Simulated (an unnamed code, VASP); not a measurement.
**HfS2 in two plane-wave programs**

One calculation is typed for both programs; each brings its own data sets. How far apart do they land? The cell is taken from a series of runs on this material, whose earlier steps may have relaxed, scaled, displaced or heated it; both programs get it as it stands.

Main program and level: unnamed code; plane waves, with VASP 6.6.1 beside it; PBE with D3(BJ).

**1. Set-up**

It takes space group P-3m1 (No. 164, trigonal). Conventional cell: a = 3.608 Å, b = 3.608 Å, c = 5.710 Å, α = 90.00°, β = 90.00°, γ = 120.00°. Nearest to S lie 3 Hf at 2.54 Å. Hf has 6 S at 2.54 Å nearest. Farther neighbours and most contacts between anions are not listed.

Structure file:

```cif
data_structure
_symmetry_space_group_name_H-M 'P 1'
_symmetry_Int_Tables_number 1
_cell_length_a 3.6075
_cell_length_b 3.6075
_cell_length_c 5.7104
_cell_angle_alpha 90.000
_cell_angle_beta 90.000
_cell_angle_gamma 120.000
_cell_volume 64.36
loop_
_atom_site_label
_atom_site_type_symbol
_atom_site_fract_x
_atom_site_fract_y
_atom_site_fract_z
_atom_site_occupancy
S1 S 0.66667 0.33333 0.74546 1
S2 S 0.33333 0.66667 0.25454 1
Hf3 Hf 0.00000 0.00000 0.00000 1
```

**2. The unnamed code: zone-centre phonons, PBE with D3(BJ)**

The unnamed code runs on its PAW soft_1 files.

Second derivatives magnify differences that forces hide, and they need a tight electronic threshold.

The input, input.yaml:

```yaml
crystal:
  lattice:
    - [3.6075198141, 0.0, 0.0]
    - [-1.803759907, 3.1242038036, 0.0]
    - [0.0, 0.0, 5.7104334879]
  atoms:
    - { symbol: S, position: [0.6666666668, 0.3333333332, 0.7454570599] }
    - { symbol: S, position: [0.3333333332, 0.6666666668, 0.2545429401] }
    - { symbol: Hf, position: [0.0, 0.0, 0.0] }
kpoints:
  mp_grid: { grid: [12, 12, 8] }
hamiltonian:
  xc: pbe
  dispersion: d3bj
  pseudopotentials: { kind: paw, paw: { folder: soft_1 } }
scf:
  occupations: { method: fixed }
output:
  eigenvalues: true
phonons:
  method: dfpt
  dielectric: true
  rigid_motions: translations
```

The run is started by

```console
> dft run input.yaml --threads 4 --pin off --max-ram 10240MiB --backend cpu --events-out ev --progress --plain --runs-dir out
```

Numbers of over 12 decimals in the logs are rounded to 6 here.

Output:

```text
Engine: dft, aarch64-unknown-linux-gnu
Pseudopotentials: kind: paw
Pseudopotential: S, paw, valence charge 6, recommended cutoff 420 eV (normal), soft_1/S.paw
Pseudopotential: Hf, paw, valence charge 26, recommended cutoff 420 eV (normal), soft_1/Hf.paw
Functional definition: PBE
  parameter kappa = 0.804
  parameter beta = 0.066725
  exchange = pbe_x(kappa = kappa, mu = beta*pi^2/3)
  correlation = pbe_c(beta = beta)
Crystal: 3 atoms, lattice volume = 64.360 Å³
Basis set: ecut = 420 eV, 1243 PW (Γ), exchange–correlation on 50×50×80 points (8 copies of the dense FFT grid, shifted against one another)
Bands: 23, of which v1, the nominal top of the filled ones, is band 19 counted from 1 (18 counted from 0)
Symmetry: 12 space group operations
k-points: 320 of 1152 (irreducible under 2 space group operations, time reversal used)
Non-local potential: S, projectors of the file, l = 0: 2, l = 1: 2, l = 2: 1
Non-local potential: Hf, projectors of the file, l = 0: 3, l = 1: 2, l = 2: 2, l = 3: 3
PAW form: soft (Blöchl's): semilocal exchange-correlation on the pseudo side does not see the compensation charge
PAW one-centre angular grid: S, 110 points (default); XC on 64 Gauss nodes
PAW one-centre angular grid: Hf, 590 points (default); XC on 64 Gauss nodes
Initial density: superposition of atomic densities (chi_scale 0.1, normalization cell, long waves kept (reshape's long-wave potential 0.06 eV rms))
Initial wavefunctions: pseudopotential atomic-orbital guess
Functional: x = pbe(κ = 0.804, μ = 0.219515), c = pbe(β = 0.066725)
SCF iter   1: F=—  HF=-17533.569272 eV  |F-HF|=—  |Δ(HF+E_count)|=         —  Δρ=6.18e-2  dr2=7.23e0  ethr=3.10e-3  ⟨swp⟩=4.7  Hψ=29001  notcnv=0  defer=599
preconditioner: auto → Resta (q_TF=auto, 2.499 Å⁻¹)  ε∞=5.2  [insulator: Δε(μ)=0.233 eV  Ē_g=12.394 eV  n_scr=22 (ndim 8)  ℏωp=25.4 eV  f_vac=0.013  ε∞_Penn≈5.2]
SCF iter   2: F=—  HF=-17532.200845 eV  |F-HF|=—  |Δ(HF+E_count)|=    1.37e0  Δρ=2.45e-2  dr2=6.40e-1  ethr=3.10e-3  ⟨swp⟩=3.1  Hψ=16746  notcnv=0  defer=553
SCF iter   3: F=—  HF=-17532.029589 eV  |F-HF|=—  |Δ(HF+E_count)|=   1.71e-1  Δρ=1.22e-2  dr2=1.35e-1  ethr=1.68e-3  ⟨swp⟩=2.0  Hψ=12802  notcnv=0  defer=614
SCF iter   4: F=—  HF=-17532.003306 eV  |F-HF|=—  |Δ(HF+E_count)|=   2.63e-2  Δρ=5.80e-3  dr2=2.16e-2  ethr=3.55e-4  ⟨swp⟩=2.1  Hψ=14123  notcnv=0  defer=614
SCF iter   5: F=—  HF=-17532.004705 eV  |F-HF|=—  |Δ(HF+E_count)|=   1.40e-3  Δρ=1.95e-3  dr2=2.47e-3  ethr=5.69e-5  ⟨swp⟩=2.0  Hψ=12693  notcnv=0  defer=633
SCF iter   6: F=—  HF=-17532.006093 eV  |F-HF|=—  |Δ(HF+E_count)|=   1.39e-3  Δρ=4.37e-4  dr2=1.49e-4  ethr=6.50e-6  ⟨swp⟩=2.0  Hψ=12803  notcnv=0  defer=635
SCF iter   7: F=—  HF=-17532.006351 eV  |F-HF|=—  |Δ(HF+E_count)|=   2.58e-4  Δρ=1.19e-4  dr2=1.68e-5  ethr=3.91e-7  ⟨swp⟩=2.0  Hψ=13601  notcnv=0  defer=487
SCF iter   8: F=—  HF=-17532.006378 eV  |F-HF|=—  |Δ(HF+E_count)|=   2.65e-5  Δρ=3.03e-5  dr2=6.32e-7  ethr=4.42e-8  ⟨swp⟩=2.0  Hψ=12185  notcnv=0  defer=298
SCF iter   9: F=—  HF=-17532.006379 eV  |F-HF|=—  |Δ(HF+E_count)|=   1.42e-6  Δρ=9.07e-6  dr2=7.15e-8  ethr=1.66e-9  ⟨swp⟩=2.1  Hψ=12394  notcnv=0  defer=82
SCF iter  10: F=—  HF=-17532.006379 eV  |F-HF|=—  |Δ(HF+E_count)|=   1.52e-7  Δρ=2.51e-6  dr2=6.48e-9  ethr=1.88e-10  ⟨swp⟩=2.0  Hψ=13332  notcnv=0  defer=82
SCF iter  11: F=—  HF=-17532.006379 eV  |F-HF|=—  |Δ(HF+E_count)|=   5.85e-9  Δρ=1.15e-6  dr2=1.73e-9  ethr=1.70e-11  ⟨swp⟩=2.0  Hψ=12177  notcnv=0  defer=82
SCF iter  12: F=-17532.006379 eV  HF=-17532.006379 eV  |F-HF|=2.18e-11  |Δ(HF+E_count)|=  2.33e-10  Δρ=2.18e-7  dr2=4.20e-11  ethr=1.00e-12  ⟨swp⟩=10.3  Hψ=54786  notcnv=0
SCF 1 converged in 12 iterations: F = -17532.006379 eV  dr2 = 4.20e-11
  greatest PAW one-centre occupation: 0.999 electrons in one spin orbital (limit 2), on the Hf atom at site 2 (counted from 0), in its partial waves of l = 0
DFPT response loops at Γ: preconditioner auto → Resta (q_TF=auto, 2.499 Å⁻¹)  ε∞=8.7 (no band partly filled); β = 1.00, the filter's whole step (`scf.mixing.beta` (0.50) is not read by the response loops at its default; to damp them type it under 1.00, their step now; it binds the ground state too); Broyden in place of MSR1
── the response to a field inside a basis, on 12×12×8 k-points: an SCF that follows is theirs, and a resumed run solves both again ──
Bands: 20, of which v1, the nominal top of the filled ones, is band 19 counted from 1 (18 counted from 0)
k-points: 312 of 1152 (irreducible under 4 space group operations)
Initial density: handed on by an earlier stage of this run
Initial wavefunctions: pseudopotential atomic-orbital guess (no wavefunctions were taken with the density)
Eigensolver: Dense (312 Hₖ)
SCF iter   1: F=—  HF=-17532.001938 eV  |F-HF|=—  |Δ(HF+E_count)|=         —  Δρ=1.03e-4  dr2=1.16e-6  ethr=1.00e-1
preconditioner: auto → Resta (q_TF=auto, 2.499 Å⁻¹)  ε∞=7.4  [insulator: Δε(μ)=0.890 eV  Ē_g=10.028 eV  n_scr=22 (ndim 8)  ℏωp=25.4 eV  f_vac=0.037  ε∞_Penn≈7.4]
SCF iter   2: F=—  HF=-17532.001937 eV  |F-HF|=—  |Δ(HF+E_count)|=   8.03e-7  Δρ=7.15e-5  dr2=1.64e-6  ethr=3.06e-9
SCF iter   3: F=—  HF=-17532.001937 eV  |F-HF|=—  |Δ(HF+E_count)|=   2.03e-7  Δρ=3.61e-5  dr2=2.29e-7  ethr=3.06e-9
SCF iter   4: F=-17532.001938 eV  HF=-17532.001938 eV  |F-HF|=3.31e-8  |Δ(HF+E_count)|=   2.05e-7  Δρ=1.51e-5  dr2=5.14e-8  ethr=6.02e-10
SCF 1 converged in 4 iterations: F = -17532.001938 eV  dr2 = 5.14e-8
DFPT response loops at Γ: preconditioner auto → Resta (q_TF=auto, 2.499 Å⁻¹)  ε∞=8.2 (no band partly filled); β = 1.00, the filter's whole step (`scf.mixing.beta` (0.50) is not read by the response loops at its default; to damp them type it under 1.00, their step now; it binds the ground state too); Broyden in place of MSR1
SCF converged after 12 iterations
Free energy (F): -17532.006379 eV
Harris-Foulkes:  -17532.006379 eV  (|F-HF|=2.18e-11)
Internal energy: -17532.006379 eV  (E = F + TS)
E sigma→0 (E₀):  -17532.006379 eV
Fermi energy:    9.269771 eV
--- Per-component energies (eV) ---
  E_band       = -208.164857
  E_kinetic    = 617.210677
  E_local      = -9215.501345  (includes V_loc(G=0)·N_el)
  E_nonlocal   = 130.118216
  E_hartree    = 4379.611547
  E_xc         = -444.334049
  E_vxc        = -420.169771  (∫ρ·V_xc dr)
  E_paw        = -8914.912809  (= ΣΔE_a)
  E_vpaw       = -79.046001  (= ΣTr[D̂ρ^β])
  E_aug_tail   = 0.000081  (compensation charges beyond the density's cutoff)
  E_ewald      = -4083.165280
  E_disp       = -1.033417  (pairwise vdW)
  E_smearing   = -0.000000  (= −TS)
  E_closure    = -0.000000  (closes the sum)
  Σ components = -17532.006379   (vs F -17532.006379, Δ=0.00e0)
--- Band table (eV; the first three rows and the last of 320) ---
  k-point 0: bands = [... 15 lower, 6.2790, 9.0278, 9.0278, 9.2698, 11.0562, 11.0562, 11.6236, 14.3410]
  k-point 1: bands = [... 15 lower, 6.2878, 8.9570, 8.9977, 8.9977, 11.0470, 11.0470, 11.7124, 14.4202]
  k-point 2: bands = [... 15 lower, 6.3094, 8.2528, 8.9261, 8.9261, 11.0247, 11.0247, 11.8359, 14.6219]
  k-point 319: bands = [... 15 lower, 6.3441, 6.6508, 7.2196, 7.7007, 11.5992, 11.7940, 13.2127, 14.5178]
--- Phonons (Γ-DFPT): 4 representative perturbations + reference, on 320 of 1152 k-points (Σ response iterations 14) ---
  k mesh reduced under 2 symmetry operations, with k and −k counted as one. Each operation leaves every solved perturbation unchanged. A smaller set is not considered because the run solves the response to a homogeneous field
  ASR residual: 9.102e-5 → 0.000e0 eV/Å²; symmetrization residual: 5.623e-5 eV/Å²
  pairwise dispersion correction: d3bj (s6 = 1.0, s8 = 0.7875, a1 = 0.4289, a2_bohr = 4.4407), with the weights of each atom's references fixed at the reference crystal's, and the forces and stress that the weights' published response gives there kept as a pressure on the atom's counted neighbours (hamiltonian.dispersion)
  ASR residual per site (eV/Å²): 8.22e-5 8.22e-5 9.10e-5
  Γ frequencies (cm⁻¹): 0.00 0.00 0.00 152.42 152.42 258.33 258.33 303.94 332.48
  ε∞ (high-frequency dielectric tensor):
       10.753577     0.000000     0.000000
        0.000000    10.753577     0.000000
        0.000000     0.000000     5.990390
  ε⁰ (static dielectric tensor: ions relaxed, cell fixed):
       41.982807     0.000000     0.000000
        0.000000    41.982807     0.000000
        0.000000     0.000000     6.716938
  ε⁰ − ε∞ (ionic part):
       31.229231     0.000000     0.000000
        0.000000    31.229231     0.000000
        0.000000     0.000000     0.726547
  softest optical mode at Γ: 152.42 cm⁻¹; the repairs (sum rule, projections) moved no ω² at Γ by more than (2.23 cm⁻¹)²
  Born effective charges Z* (e; rows j = field, columns β = displacement):
    site 0:
        -3.34543   -0.00000   -0.00000
        -0.00000   -3.34543   -0.00000
        -0.00000   -0.00000   -1.01749
    site 1:
        -3.34543   -0.00000   -0.00000
        -0.00000   -3.34543   -0.00000
        -0.00000   -0.00000   -1.01749
    site 2:
         6.69086    0.00000    0.00000
         0.00000    6.69086    0.00000
         0.00000    0.00000    2.03498
  Z* charge neutrality: 3.654e-3 e pre-enforcement
  solved inside a basis spanned on kpoints, on 12×12×8 k-points, its susceptibility summed on 16×16×8: ε∞ is read to err by 4.2e-2, Z* by 4.8e-2 e (field_mesh: kpoints solves on kpoints); Z* is corrected for what the basis lacks
  optical modes at Γ without the LO–TO term, one row a degenerate level:
      ω (cm⁻¹)  modes    IR ((D/Å)²/amu)
        152.42      2            43.7884
        258.33      2             0.0000
        303.94      1             2.0253
        332.48      1             0.0000
  optical modes at Γ + LO–TO along q̂ = [1.0000, 0.0000, 0.0000]:
      ω (cm⁻¹)  modes    IR ((D/Å)²/amu)
        152.42      1            21.8942
        258.33      2             0.0000
[...]
optical modes at Γ + LO–TO along q̂ = [0.0000, 1.0000, 0.0000]:
      ω (cm⁻¹)  modes    IR ((D/Å)²/amu)
[...]
258.33      2             0.0000
        301.17      1            21.8942
        303.94      1             2.0253
        332.48      1             0.0000
  optical modes at Γ + LO–TO along q̂ = [0.0000, 0.0000, 1.0000]:
      ω (cm⁻¹)  modes    IR ((D/Å)²/amu)
        152.42      2            43.7884
        258.33      2             0.0000
        321.84      1             2.0253
        332.48      1             0.0000
```

Elapsed: 2.1 min, on 4 threads of Arm Neoverse V2, shared host; peak memory 2 GiB.

(Part 1 of 2 ends here.)

[Lines on the potential files, build, host, timing and source positions are cut from VASP's logs without a mark.]

[Logs are printed without paths, hosts, clocks, repeated set-up lines and the standing remarks that a program may print on its own settings, such as how far it seeks lower states.]

[Hosts, paths, dates, database ids (printed as entryN), source tags and the programs' standing remarks are cut or masked in the printed files.]

[VASP runs that did not converge can be left out without a line of their own.]
